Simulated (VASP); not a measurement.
# Al2Zn (P-3m1) in VASP: notebook, part 2 of 2

VASP 6.6.1. Earlier steps stand in the parts before.

## (4) Single point, r2SCAN (16.44 Å³/atom)

This run uses another cell than the first one, of 16.44 Å³/atom.

File POSCAR:

```
Al2Zn
1.0
    2.8419115551      0.0000000000      0.0000000000
   -1.4209557775      2.4611676021      0.0000000000
    0.0000000000      0.0000000000      7.0521613257
Al Zn
2 1
Direct
    0.3333333333      0.6666666667      0.3303235952
    0.6666666667      0.3333333333      0.6696764048
    0.0000000000      0.0000000000      0.0000000000
```

File INCAR.step1:

```
ALGO     = Normal         # electronic algorithm
EDIFF    = 1E-4           # SCF threshold, eV
ENCUT    = 520            # plane-wave cutoff, eV
GGA      = PE             # functional
ISMEAR   = 0              # smearing method
LASPH    = True           # aspherical terms in the spheres
LCHARG   = False          # write CHGCAR
LREAL    = False          # projectors in reciprocal space
LWAVE    = True           # write WAVECAR
NBANDS   = 16             # bands
NELM     = 100            # most SCF steps
PREC     = Accurate       # precision mode
SIGMA    = 0.1            # smearing width, eV
```

File INCAR.step2:

```
ALGO     = Normal         # electronic algorithm
EDIFF    = 1E-6           # SCF threshold, eV
ENCUT    = 520            # plane-wave cutoff, eV
ISIF     = 2              # what is computed and relaxed
ISMEAR   = 0              # smearing method
ISTART   = 1            
LASPH    = True           # aspherical terms in the spheres
LCHARG   = False          # write CHGCAR
LMIXTAU  = True         
LREAL    = False          # projectors in reciprocal space
LWAVE    = False          # write WAVECAR
METAGGA  = R2SCAN         # meta-GGA
NBANDS   = 16             # bands
NELM     = 100            # most SCF steps
PREC     = Accurate       # precision mode
SIGMA    = 0.1            # smearing width, eV
```

File KPOINTS:

```
k-points
0
Gamma
  18 18 6
```

Potentials or basis: VASP PAW PBE potentials, release 64 (Al, Zn).

Launch:

```
> cat potpaw_PBE.64/Al/POTCAR potpaw_PBE.64/Zn/POTCAR > POTCAR
> cp INCAR.step1 INCAR
> mpirun -np 1 vasp_std > vasp.out
> cp INCAR.step2 INCAR
> mpirun -np 1 vasp_std > vasp.out
```

OUTCAR:

```text
EDIFF = 1E-6
   ENCUT = 520
   ISIF = 2
   ISMEAR = 0
   ISTART = 1
   LASPH = True
   LREAL = False
   METAGGA = R2SCAN
   NELM = 100
   PREC = Accurate

 ion  position               nearest neighbor table
   1  0.333  0.667  0.330-   3 2.85   3 2.85   3 2.85   2 2.90   2 2.90   2 2.90
   2  0.667  0.333  0.670-   3 2.85   3 2.85   3 2.85   1 2.90   1 2.90   1 2.90
   3  0.000  0.000  0.000-   1 2.85   2 2.85   2 2.85   1 2.85   2 2.85   1 2.85

  LATTYP: Found a hexagonal cell.
 ALAT       =     2.8419115551
 C/A-ratio  =     2.4814851514

  Lattice vectors:

 A1 = (   2.8419115551,   0.0000000000,   0.0000000000)
 A2 = (  -1.4209557775,   2.4611676021,   0.0000000000)
 A3 = (   0.0000000000,   0.0000000000,   7.0521613257)

Analysis of symmetry for initial positions (statically):
=====================================================================
 Subroutine PRICEL returns:
 Original cell was already a primitive cell.

 Routine SETGRP: Setting up the symmetry group for a
 hexagonal supercell.

 Subroutine GETGRP returns: Found 12 space group operations
 (whereof 12 operations were pure point group operations)
 out of a pool of 24 trial point group operations.

The static configuration has the point symmetry D_3d.

Analysis of symmetry for dynamics (positions and initial velocities):
=====================================================================
 Subroutine PRICEL returns:
 Original cell was already a primitive cell.

 Routine SETGRP: Setting up the symmetry group for a
 hexagonal supercell.

 Subroutine GETGRP returns: Found 12 space group operations
 (whereof 12 operations were pure point group operations)
 out of a pool of 24 trial point group operations.

The dynamic configuration has the point symmetry D_3d.

 Subroutine INISYM returns: Found 12 space group operations
 (whereof 12 operations are pure point group operations),
[... 116 lines left out ...]
   IMIX   =      4    mixing-type and parameters
     AMIX     =   0.40;   BMIX     =  1.00
     AMIX_MAG =   1.60;   BMIX_MAG =  1.00
  volume/ion in A,a.u.               =      16.44       110.96
  Fermi-wavevector in a.u.,A,eV,Ry     =   1.169879  2.210751 18.621168  1.368617
  Thomas-Fermi vector in A             =   2.306346
   LORBIT       =      0    0 simple, 1 ext, 2 COOP (PROOUT), +10 PAW based schemes
   METAGGA = R2SCAN    functional components
   LHFCALC =     F    Hartree Fock is set to
   AEXX    =    0.0000 exact exchange contribution
   IVDW    =     0    specifies the selected vdW correction
   LEPSILON=     F    determine dielectric tensor
   LRPA    =     F    only Hartree local field effects (RPA)
 non-spin polarized calculation
 Gauss-broadening in eV      SIGMA  =   0.10
  energy-cutoff  :      520.00
  volume of cell :       49.33
 maximum number of plane-waves:      1344
 NGX is ok and might be reduce to    24
   NGX = 11   NGY = 11   NGZ = 27

 number of electron      17.9999990 magnetization

 Free energy of the ion-electron system (eV)
  ---------------------------------------------------
  ext. energy  EPLUGINS =         0.00000000
  ---------------------------------------------------
  free energy    TOTEN  =       -22.25428016 eV

  energy without entropy =      -22.24960219  energy(sigma->0) =      -22.25194117

 E-fermi :   6.2747     XC(G=0): -11.3627

 val. band max:        6.2596448623   @ k =   0.0000   0.1667   0.1667
 cond. band min:       6.2761614502   @ k =   0.3889   0.1111   0.0000
 fundamental gap:      0.0165165878
 Fermi energy:         6.2747329250

 k-point     1 :       0.0000    0.0000    0.0000
  band No.  band energies     occupation
      1      -5.2153      2.00000
      2      -2.3449      2.00000
      3      -2.1478      2.00000
      4      -1.5863      2.00000
      5      -1.5862      2.00000
      6      -1.2787      2.00000
[... 433 lines left out ...]
      3      -1.5550      2.00000
      4      -1.4260      2.00000
      5      -1.1736      2.00000
      6       0.3714      2.00000
[... 8 lines left out ...]
     15      13.2424      0.00000
     16      13.8219      0.00000

 [... further k-points ...]

------------------------ aborting loop because EDIFF is reached ----------------------------------------

  FORCE on cell =-STRESS in cart. coord.  units (eV):
  Direction    XX          YY          ZZ          XY          YZ          ZX
  --------------------------------------------------------------------------------------
  -------------------------------------------------------------------------------------
  Total       -1.4186754     -1.4186754     -1.4362831     -0.0000000     -0.0000000     -0.0000000
  in kB      -46.0807609    -46.0807609    -46.6526859     -0.0000000     -0.0000000     -0.0000000
  external PRESSURE =     -46.2714026 kB  Pullay stress =       0.0000000 kB

 VOLUME and BASIS-vectors are now :
 -----------------------------------------------------------------------------
  energy-cutoff  :      520.00
  volume of cell :       49.33
      direct lattice vectors                 reciprocal lattice vectors
     2.841911555  0.000000000  0.000000000     0.351875834  0.203155608  0.000000000
    -1.420955777  2.461167602  0.000000000     0.000000000  0.406311216  0.000000000
     0.000000000  0.000000000  7.052161326     0.000000000  0.000000000  0.141800500

 POSITION                                       TOTAL-FORCE (eV/Angst)
 -----------------------------------------------------------------------------------
     -0.00000      1.64078      2.32950         0.000000     -0.000000      0.014674
      1.42096      0.82039      4.72267        -0.000000      0.000000     -0.014674
      0.00000      0.00000      0.00000         0.000000      0.000000     -0.000000
 -----------------------------------------------------------------------------------
    total drift:                                0.000000      0.000000      0.000000

  FREE ENERGIE OF THE ION-ELECTRON SYSTEM (eV)
  ---------------------------------------------------
  free  energy   TOTEN  =       -22.2542801620 eV

  energy  without entropy=      -22.2496021866  energy(sigma->0) =      -22.25194117
```

OSZICAR.step1:

```text
N       E                     dE             d eps       ncg     rms          rms(c)
DAV:   1     0.558965028504E+02    0.55897E+02   -0.82318E+03  6472   0.122E+03
DAV:   2    -0.684431714401E+01   -0.62741E+02   -0.59199E+02  7048   0.216E+02
DAV:   3    -0.910679104949E+01   -0.22625E+01   -0.22433E+01  8480   0.403E+01
DAV:   4    -0.913125670821E+01   -0.24466E-01   -0.24461E-01  7648   0.395E+00
DAV:   5    -0.913183392643E+01   -0.57722E-03   -0.57721E-03  8616   0.637E-01    0.358E+00
DAV:   6    -0.861485678220E+01    0.51698E+00   -0.30169E+00  8160   0.405E+01    0.344E+00
DAV:   7    -0.856246082084E+01    0.52396E-01   -0.23004E-01  7936   0.977E+00    0.153E+00
DAV:   8    -0.855039215040E+01    0.12069E-01   -0.18527E-02  7744   0.133E+00    0.306E-01
DAV:   9    -0.854919284819E+01    0.11993E-02   -0.20698E-03  8664   0.105E+00    0.618E-02
DAV:  10    -0.854915933060E+01    0.33518E-04   -0.23386E-04  6464   0.284E-01
   1 F= -.85491593E+01 E0= -.85466370E+01  d E =-.504464E-02
```

Run time: 7.4 min. Hardware: 1 thread of AMD EPYC 7R13 (Zen 3), shared host; peak memory 0.26 GiB.

Results:

```
Free energy            : -22.2543 eV
Pressure               : -4.6 GPa
Largest force          : 0.015 eV/Å
Band gap on the k mesh : zero (bands 9 and 10 overlap by 3.88 eV)
```

Forces in eV/Å, atoms in the order of the input:
```
Al   0.000  0.000  0.015
Al   0.000  0.000 -0.015
Zn   0.000  0.000  0.000
```

Caveat: the cell stands under tension; the PAW data sets were made with another functional, which shifts forces and pressure a little.

## (5) Overview

| cell | gap on the mesh (eV) | pressure (GPa) | largest force (eV/Å) |
| --- | --- | --- | --- |
| a = 2.795, b = 2.795, c = 6.876 Å, angles 90.0, 90.0, 120.0°, 3 atoms, atomic positions A | none | -0.1 | 0.01 |
| a = 2.820, b = 2.820, c = 6.961 Å, angles 90.0, 90.0, 120.0°, 3 atoms, atomic positions B | none | -2.6 | 0.01 |
| a = 2.842, b = 2.842, c = 7.052 Å, angles 90.0, 90.0, 120.0°, 3 atoms, atomic positions A | none | -4.6 | 0.01 |

Alike in all rows: task single point; level r2SCAN; potentials or basis VASP PAW PBE potentials, release 64 (Al, Zn); no spin polarisation; k mesh 18 × 18 × 6; cutoff (eV) 520; smearing gaussian 0.1 eV.

Caveats: the PAW data sets were made with another functional, which shifts forces and pressure a little; the cell stands under tension (at least some runs).

Absolute energies hang on the potentials; compare differences alone.

The gap in the log of VASP goes by the Fermi energy; the results here count the filled bands.